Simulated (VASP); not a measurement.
# Mg2BrCl3: accuracy against cost in the precision settings and speed settings, part 2 of 5

A convergence test on Mg2BrCl3: the precision settings and speed settings. The atoms are off their equilibrium sites, so that forces can be compared too. The series runs use PBE, on a cell relaxed with PBE. The cell is invented: it takes the structure of a Materials Project entry for MgCl2 (space group 2 there), with some of its atoms replaced by other elements, volume scaled by an estimate. It may not be a known or stable phase.

VASP 6.6.1; PBE; plane waves and PAW (Br, Cl, Mg); invented cell.

So far. Step 2 (Rough relaxation of the start cell): It ends with a largest force of 0.023 eV/Å and a pressure of -0.02 GPa.

### Step 3. Precision settings: PREC = Low

PREC sets the FFT grids, and LREAL, ADDGRID and LASPH trade speed for accuracy.

File INCAR:

```
SYSTEM = Mg2BrCl3
PREC = Low
ENCUT = 400
EDIFF = 1E-06
NELM = 100
ISMEAR = -1
SIGMA = 0.05
LREAL = .FALSE.
ALGO = Normal
GGA = PE
NBANDS = 22
LORBIT = 11
LWAVE = .FALSE.
LCHARG = .FALSE.
KPAR = 8
ISIF = 2
```

File POSCAR:

```
Mg2BrCl3
1.0
    6.8250522344      0.0123374072     -0.0203061969
    1.5694631944      7.1769037554     -0.1079299663
    2.9025531970      2.4592977586      6.0192145089
Br Cl Mg
1 3 2
Direct
    0.5020500000      0.5068460000      0.0013990000
    0.7821230000      0.9843190000      0.9002250000
    0.2155710000      0.0160030000      0.1001490000
    0.4998520000     -0.0011410000      0.4955620000
    0.4904050000      0.8724270000      0.8597500000
    0.4928770000      0.1302090000      0.1452690000
```

File KPOINTS:

```
Automatic mesh
0
Gamma
5 4 5
0 0 0
```

PAW data sets: Br, Cl and Mg (PBE family, release 64).

The structure was displaced a little from the last result, to break its symmetry.

Started as:

```console
$ mpirun -np 8 vasp_std
```

Output:

```text
[banner, memory and clock lines left out]
running    8 mpi-ranks, on    1 nodes
 distrk:  each k-point on    1 cores,    8 groups
 distr:  one band on    1 cores,    1 groups

 POSCAR found type information on POSCAR BrClMg
 POSCAR found :  3 types and       6 ions
|                                                                             |
|           W    W    AA    RRRRR   N    N  II  N    N   GGGG   !!!           |
|           W    W   A  A   R    R  NN   N  II  NN   N  G    G  !!!           |
|           W    W  A    A  R    R  N N  N  II  N N  N  G       !!!           |
|           W WW W  AAAAAA  RRRRR   N  N N  II  N  N N  G  GGG   !            |
|           WW  WW  A    A  R   R   N   NN  II  N   NN  G    G                |
|           W    W  A    A  R    R  N    N  II  N    N   GGGG   !!!           |
|                                                                             |
|     For optimal performance we recommend to set                             |
|       NCORE = 2 up to number-of-cores-per-socket                            |
|     NCORE specifies how many cores store one orbital (NPAR=cpu/NCORE).      |
|     This setting can greatly improve the performance of VASP for DFT.       |
|     The default, NCORE=1 might be grossly inefficient on modern             |
|     multi-core architectures or massively parallel machines. Do your        |
|     Unfortunately you need to use the default for GW and RPA                |
|     calculations (for HF NCORE is supported but not extensively tested      |
|     yet).                                                                   |
|                                                                             |

 LDA part: xc-table for (Slater+PW92), standard interpolation
 POSCAR, INCAR and KPOINTS ok, starting setup
 FFT: planning ... GRIDC
 FFT: planning ... GRID_SOFT
 FFT: planning ... GRID
 WAVECAR not read
 entering main loop
       N       E                     dE             d eps       ncg     rms          rms(c)
DAV:   1     0.212912967537E+03    0.21291E+03   -0.99398E+03  2244   0.899E+02
DAV:   2     0.964831319807E+01   -0.20326E+03   -0.19582E+03  3358   0.188E+02
DAV:   3    -0.202841789979E+02   -0.29932E+02   -0.29813E+02  2820   0.831E+01
DAV:   4    -0.209301964786E+02   -0.64602E+00   -0.64536E+00  2796   0.153E+01
DAV:   5    -0.209437273474E+02   -0.13531E-01   -0.13529E-01  2784   0.223E+00    0.527E+00
DAV:   6    -0.200549296724E+02    0.88880E+00   -0.16876E+00  2694   0.568E+00    0.384E+00
DAV:   7    -0.199640168300E+02    0.90913E-01   -0.46066E-01  2700   0.297E+00    0.228E+00
DAV:   8    -0.199811490887E+02   -0.17132E-01   -0.38054E-02  2772   0.123E+00    0.301E-01
DAV:   9    -0.199817566876E+02   -0.60760E-03   -0.22299E-03  2820   0.264E-01    0.173E-01
DAV:  10    -0.199826183824E+02   -0.86169E-03   -0.91503E-04  2754   0.182E-01    0.515E-02
DAV:  11    -0.199827164166E+02   -0.98034E-04   -0.19443E-04  2858   0.752E-02    0.290E-02
DAV:  12    -0.199827178634E+02   -0.14469E-05   -0.13196E-05  2772   0.207E-02    0.178E-02
DAV:  13    -0.199827241517E+02   -0.62883E-05   -0.11296E-05  2724   0.195E-02    0.546E-03
DAV:  14    -0.199827242569E+02   -0.10521E-06   -0.44538E-07  1992   0.499E-03
   1 F= -.19982724E+02 E0= -.19982724E+02  d E =-.407467E-10
```

It took 23 s on 8 MPI ranks of AMD EPYC 7R43, shared host; peak memory 2.2 GiB.

Parts of OUTCAR (step 3):

```text
  LATTYP: Found a triclinic cell.
 ALAT       =     6.8250935932
 B/A-ratio  =     1.8426294147
 C/A-ratio  =     1.0765126484
 COS(alpha) =     0.0005288771
 COS(beta)  =     0.2154190313
 COS(gamma) =     0.8556785457

 Subroutine GETGRP returns: Found  1 space group operations
 (whereof  1 operations were pure point group operations)

The static configuration has the point symmetry C_1 .

 Found     51 irreducible k-points:

   k-points           NKPTS =     51   k-points in BZ     NKDIM =     51   number of bands    NBANDS=     22

   dimension x,y,z NGX =    36 NGY =   36 NGZ =   36
   dimension x,y,z NGXF=    40 NGYF=   40 NGZF=   40

   ENCUT  =  400.0 eV  29.40 Ry    5.42 a.u.  11.13 11.98 11.61*2*pi/ulx,y,z

   NELECT =      32.0000    total number of electrons

 E-fermi :  -2.7118

 k-point     1 :       0.0000    0.0000    0.0000
  band No.  band energies     occupation
    ...
     12      -4.6273      2.00000
     13      -4.4240      2.00000
     14      -4.3489      2.00000
     15      -4.1390      2.00000
     16      -3.8921      2.00000
     17       0.7270      0.00000
     18       2.9538      0.00000
     19       3.7619      0.00000
     20       3.8299      0.00000
     21       4.1027      0.00000
    ...

 k-point     2 :       0.2000    0.0000    0.0000
  band No.  band energies     occupation
    ...
     12      -4.6342      2.00000
     13      -4.5367      2.00000
     14      -4.3521      2.00000
     15      -4.1491      2.00000
     16      -3.8885      2.00000
     17       0.9030      0.00000
     18       2.9545      0.00000
     19       3.7478      0.00000
     20       3.8231      0.00000
     21       3.9971      0.00000
    ...

  Total       -1.4346357     -0.2590609      0.2941583     -0.2459758     -0.6275828      0.3461792
  in kB       -7.7424939     -1.3981095      1.5875242     -1.3274911     -3.3869616      1.8682724
  external PRESSURE =      -2.5176931 kB  Pullay stress =       0.0000000 kB

 POSITION                                       TOTAL-FORCE (eV/Angst)
 -----------------------------------------------------------------------------------
      4.22605      3.64722     -0.05648        -0.022687     -0.364816      0.137476
      9.49583      9.28793      5.29653        -0.583391      0.084166      0.122721
      1.78709      0.36381      0.59671         0.192421      0.116694      0.021251
      6.41758      8.39362      2.86494         0.103569      0.006997      0.264251
      7.21175      8.38176      5.07090         0.412024      0.430451      0.012222
      3.98992      1.29784      0.85034        -0.101936     -0.273492     -0.557921
 -----------------------------------------------------------------------------------
    total drift:                                0.002219      0.031156     -0.003948

  FREE ENERGIE OF THE ION-ELECTRON SYSTEM (eV)
  ---------------------------------------------------
  free  energy   TOTEN  =       -19.9827242569 eV

  energy  without entropy=      -19.9827242569  energy(sigma->0) =      -19.98272426

 total charge
# of ion       s       p       d       tot
------------------------------------------
    1        1.594   3.336   0.003   4.933
    2        1.594   3.547   0.000   5.141
    3        1.594   3.563   0.000   5.157
    4        1.584   3.612   0.000   5.196
    5        0.142   0.130   0.043   0.315
    6        0.141   0.128   0.042   0.311
--------------------------------------------------
tot          6.650  14.317   0.087  21.054

[... 1 part as in an earlier step ...]

[... 7 further parts left out ...]
```

Spin-orbit coupling is off here; it would split degenerate levels, and it lifts a valence top of Br p states by about 0.1 eV.

This step gave:

```
SCF cycles                     : 14
irreducible k-points           : 51
symmetry operations            : 1
free energy (TOTEN)            : -19.98 eV
Fermi energy                   : -2.712 eV
pressure                       : -0.2518 GPa
valence top at k               : 0.4, 0, 0
gap on the k-mesh              : 4.610 eV
least direct gap on the k-mesh : 4.619 eV
```

The series starts at -3.3305 eV an atom and -0.25 GPa, after 14 cycles in 23 s.

### Step 4. Precision settings: PREC = Medium

Changes to INCAR since step 3:

```diff
@@ -1,3 +1,3 @@
 SYSTEM = Mg2BrCl3
-PREC = Low
+PREC = Medium
 ENCUT = 400
```

POSCAR is that of step 3.

KPOINTS is that of step 3.

Started as:

```console
$ mpirun -np 8 vasp_std
```

Output:

```text
[banner, memory and clock lines left out]
running    8 mpi-ranks, on    1 nodes
[...]
[... a notice as in an earlier step ...]

 LDA part: xc-table for (Slater+PW92), standard interpolation
 POSCAR, INCAR and KPOINTS ok, starting setup
[...]
entering main loop
       N       E                     dE             d eps       ncg     rms          rms(c)
DAV:   1     0.212930599278E+03    0.21293E+03   -0.99401E+03  2244   0.899E+02
DAV:   2     0.964673001596E+01   -0.20328E+03   -0.19584E+03  3358   0.188E+02
DAV:   3    -0.202865403123E+02   -0.29933E+02   -0.29814E+02  2820   0.831E+01
DAV:   4    -0.209328199339E+02   -0.64628E+00   -0.64562E+00  2796   0.153E+01
[...]
DAV:  12    -0.199848156811E+02   -0.97797E-06   -0.13210E-05  2772   0.207E-02    0.178E-02
DAV:  13    -0.199848213525E+02   -0.56714E-05   -0.11389E-05  2700   0.196E-02    0.546E-03
DAV:  14    -0.199848213875E+02   -0.35006E-07   -0.45049E-07  2004   0.501E-03
   1 F= -.19984821E+02 E0= -.19984821E+02  d E =-.401761E-10
```

Elapsed: 23 s, on 8 MPI ranks; peak memory 2.4 GiB; 2.9 min of CPU time.

OUTCAR, selected parts (step 4):

```text
  Total       -1.4275730     -0.2601086      0.2960809     -0.2516227     -0.6295098      0.3476748
  in kB       -7.7043775     -1.4037636      1.5979004     -1.3579663     -3.3973613      1.8763441
  external PRESSURE =      -2.5034136 kB  Pullay stress =       0.0000000 kB

 POSITION                                       TOTAL-FORCE (eV/Angst)
 -----------------------------------------------------------------------------------
      4.22605      3.64722     -0.05648        -0.019358     -0.366217      0.137350
      9.49583      9.28793      5.29653        -0.579331      0.093081      0.123706
      1.78709      0.36381      0.59671         0.189651      0.116418      0.018538
      6.41758      8.39362      2.86494         0.100530      0.006540      0.261786
      7.21175      8.38176      5.07090         0.410091      0.427921      0.014460
      3.98992      1.29784      0.85034        -0.101584     -0.277743     -0.555840
 -----------------------------------------------------------------------------------
    total drift:                               -0.000099     -0.000802     -0.003916

  FREE ENERGIE OF THE ION-ELECTRON SYSTEM (eV)
  ---------------------------------------------------
  free  energy   TOTEN  =       -19.9848213875 eV

  energy  without entropy=      -19.9848213875  energy(sigma->0) =      -19.98482139

[... 2 parts as in an earlier step ...]

[... 1 further part left out ...]
[key lines of the parts left out:]
E-fermi :  -2.7110
```

Against the first of the series the energy moves by -0.35 meV an atom while the pressure stays within 0.01 GPa, after 14 cycles in 23 s.

### Step 5. Precision settings: PREC = Normal

Changes to INCAR since step 4:

```diff
@@ -1,3 +1,3 @@
 SYSTEM = Mg2BrCl3
-PREC = Medium
+PREC = Normal
 ENCUT = 400
```

POSCAR is that of step 4.

KPOINTS is that of step 4.

Started as:

```console
$ mpirun -np 8 vasp_std
```

Output:

```text
[... set-up lines as in an earlier step ...]
 entering main loop
       N       E                     dE             d eps       ncg     rms          rms(c)
DAV:   1     0.212936173402E+03    0.21294E+03   -0.99402E+03  2244   0.899E+02
DAV:   2     0.964701719231E+01   -0.20329E+03   -0.19585E+03  3358   0.188E+02
DAV:   3    -0.202866543405E+02   -0.29934E+02   -0.29814E+02  2820   0.831E+01
DAV:   4    -0.209330371768E+02   -0.64638E+00   -0.64572E+00  2796   0.153E+01
[...]
DAV:  12    -0.199848373386E+02   -0.90322E-06   -0.13264E-05  2772   0.208E-02    0.178E-02
DAV:  13    -0.199848428613E+02   -0.55227E-05   -0.11449E-05  2694   0.197E-02    0.547E-03
DAV:  14    -0.199848428796E+02   -0.18252E-07   -0.45451E-07  2004   0.502E-03
   1 F= -.19984843E+02 E0= -.19984843E+02  d E =-.400419E-10
```

Wall time 25 s (8 MPI ranks); peak memory 2.8 GiB; 3.2 min of CPU time.

Parts of OUTCAR (step 5):

```text
  Total       -1.4238132     -0.2551851      0.2949728     -0.2506458     -0.6309794      0.3465058
  in kB       -7.6840869     -1.3771922      1.5919198     -1.3526945     -3.4052923      1.8700351
  external PRESSURE =      -2.4897865 kB  Pullay stress =       0.0000000 kB

 POSITION                                       TOTAL-FORCE (eV/Angst)
 -----------------------------------------------------------------------------------
      4.22605      3.64722     -0.05648        -0.019862     -0.367048      0.139531
      9.49583      9.28793      5.29653        -0.579927      0.093990      0.122944
      1.78709      0.36381      0.59671         0.189943      0.115845      0.018676
      6.41758      8.39362      2.86494         0.101539      0.006093      0.262050
      7.21175      8.38176      5.07090         0.409990      0.427817      0.013922
      3.98992      1.29784      0.85034        -0.101683     -0.276696     -0.557123
 -----------------------------------------------------------------------------------
    total drift:                                0.000560     -0.000458      0.000270

  FREE ENERGIE OF THE ION-ELECTRON SYSTEM (eV)
  ---------------------------------------------------
  free  energy   TOTEN  =       -19.9848428796 eV

  energy  without entropy=      -19.9848428795  energy(sigma->0) =      -19.98484288

[... 2 parts as in an earlier step ...]

[... 1 further part left out ...]
[key lines of the parts left out:]
E-fermi :  -2.7108
```

Against the first of the series the energy moves by -0.35 meV an atom while the pressure stays within 0.01 GPa, after 14 cycles in 25 s.

### Step 6. Precision settings: PREC = Single

Changes to INCAR since step 5:

```diff
@@ -1,3 +1,3 @@
 SYSTEM = Mg2BrCl3
-PREC = Normal
+PREC = Single
 ENCUT = 400
```

POSCAR is that of step 5.

KPOINTS is that of step 5.

Started as:

```console
$ mpirun -np 8 vasp_std
```

Output:

```text
[... set-up lines as in an earlier step ...]
 entering main loop
       N       E                     dE             d eps       ncg     rms          rms(c)
DAV:   1     0.212925313060E+03    0.21293E+03   -0.99400E+03  2244   0.899E+02
DAV:   2     0.964686273504E+01   -0.20328E+03   -0.19584E+03  3358   0.188E+02
DAV:   3    -0.202863513891E+02   -0.29933E+02   -0.29814E+02  2820   0.831E+01
DAV:   4    -0.209325511551E+02   -0.64620E+00   -0.64554E+00  2796   0.153E+01
[...]
DAV:  12    -0.199845650386E+02   -0.12008E-05   -0.13237E-05  2778   0.208E-02    0.178E-02
DAV:  13    -0.199845709637E+02   -0.59251E-05   -0.11350E-05  2712   0.196E-02    0.546E-03
DAV:  14    -0.199845710263E+02   -0.62571E-07   -0.44917E-07  2004   0.501E-03
   1 F= -.19984571E+02 E0= -.19984571E+02  d E =-.403369E-10
```

Wall time 39 s (8 MPI ranks); peak memory 2.5 GiB.

OUTCAR, selected parts (step 6):

```text
  Total       -1.4263661     -0.2592684      0.2921072     -0.2519045     -0.6322072      0.3457072
  in kB       -7.6978641     -1.3992289      1.5764547     -1.3594876     -3.4119188      1.8657254
  external PRESSURE =      -2.5068794 kB  Pullay stress =       0.0000000 kB

 POSITION                                       TOTAL-FORCE (eV/Angst)
 -----------------------------------------------------------------------------------
      4.22605      3.64722     -0.05648        -0.021186     -0.366118      0.138463
      9.49583      9.28793      5.29653        -0.580975      0.088730      0.125895
      1.78709      0.36381      0.59671         0.191899      0.117272      0.017055
      6.41758      8.39362      2.86494         0.101558      0.007313      0.262387
      7.21175      8.38176      5.07090         0.410290      0.427390      0.013859
      3.98992      1.29784      0.85034        -0.101585     -0.274588     -0.557659
 -----------------------------------------------------------------------------------
    total drift:                                0.000671      0.010940     -0.005368

  FREE ENERGIE OF THE ION-ELECTRON SYSTEM (eV)
  ---------------------------------------------------
  free  energy   TOTEN  =       -19.9845710263 eV

  energy  without entropy=      -19.9845710262  energy(sigma->0) =      -19.98457103

[... 2 parts as in an earlier step ...]

[... 1 further part left out ...]
[key lines of the parts left out:]
E-fermi :  -2.7112
```

Against the first of the series the energy moves by -0.31 meV an atom while the pressure stays within 0.01 GPa, after 14 cycles in 39 s.

### Step 7. Precision settings: PREC = Accurate

Changes to INCAR since step 6:

```diff
@@ -1,3 +1,3 @@
 SYSTEM = Mg2BrCl3
-PREC = Single
+PREC = Accurate
 ENCUT = 400
```

POSCAR is that of step 6.

KPOINTS is that of step 6.

Started as:

```console
$ mpirun -np 8 vasp_std
```

Output:

```text
[... set-up lines as in an earlier step ...]
 entering main loop
       N       E                     dE             d eps       ncg     rms          rms(c)
DAV:   1     0.212937377746E+03    0.21294E+03   -0.99402E+03  2244   0.899E+02
DAV:   2     0.964703142150E+01   -0.20329E+03   -0.19585E+03  3358   0.188E+02
DAV:   3    -0.202867343714E+02   -0.29934E+02   -0.29814E+02  2820   0.831E+01
DAV:   4    -0.209331393491E+02   -0.64640E+00   -0.64574E+00  2796   0.153E+01
[...]
DAV:  12    -0.199849048830E+02   -0.89332E-06   -0.13270E-05  2772   0.208E-02    0.178E-02
DAV:  13    -0.199849103372E+02   -0.54542E-05   -0.11469E-05  2694   0.198E-02    0.546E-03
DAV:  14    -0.199849103487E+02   -0.11529E-07   -0.45525E-07  2016   0.503E-03
   1 F= -.19984910E+02 E0= -.19984910E+02  d E =-.399991E-10
```

Wall time 46 s (8 MPI ranks); peak memory 3.6 GiB; 5.9 min of CPU time.

From OUTCAR (step 7):

```text
  Total       -1.4236398     -0.2532020      0.2954300     -0.2503646     -0.6305151      0.3466433
  in kB       -7.6831510     -1.3664895      1.5943871     -1.3511767     -3.4027868      1.8707773
  external PRESSURE =      -2.4850845 kB  Pullay stress =       0.0000000 kB

 POSITION                                       TOTAL-FORCE (eV/Angst)
 -----------------------------------------------------------------------------------
      4.22605      3.64722     -0.05648        -0.019614     -0.367179      0.139247
      9.49583      9.28793      5.29653        -0.579466      0.094044      0.123124
      1.78709      0.36381      0.59671         0.189446      0.115647      0.018506
      6.41758      8.39362      2.86494         0.101248      0.006174      0.262289
      7.21175      8.38176      5.07090         0.410034      0.427949      0.013926
      3.98992      1.29784      0.85034        -0.101648     -0.276635     -0.557093
 -----------------------------------------------------------------------------------
    total drift:                                0.000277     -0.000130     -0.000313

  FREE ENERGIE OF THE ION-ELECTRON SYSTEM (eV)
  ---------------------------------------------------
  free  energy   TOTEN  =       -19.9849103487 eV

  energy  without entropy=      -19.9849103487  energy(sigma->0) =      -19.98491035

[... 2 parts as in an earlier step ...]

[... 1 further part left out ...]
[key lines of the parts left out:]
E-fermi :  -2.7107
```

Against the first of the series the energy moves by -0.36 meV an atom while the pressure stays within 0.01 GPa, after 14 cycles in 46 s.

(Continued in part 3 of 5.)

[Lines on the potential files, build, host, timing and source positions are cut from VASP's logs without a mark.]

[Logs are printed without paths, hosts, clocks, repeated set-up lines and the standing remarks that a program may print on its own settings, such as how far it seeks lower states.]

[Hosts, paths, dates, database ids (printed as entryN), source tags and the programs' standing remarks are cut or masked in the printed files.]

[A measured line is paired with the nearest computed mode of its activity, which favours agreement.]

[In band tables of VASP the shares of atoms and orbitals are scaled to a sum of 1 inside the atoms' spheres.]
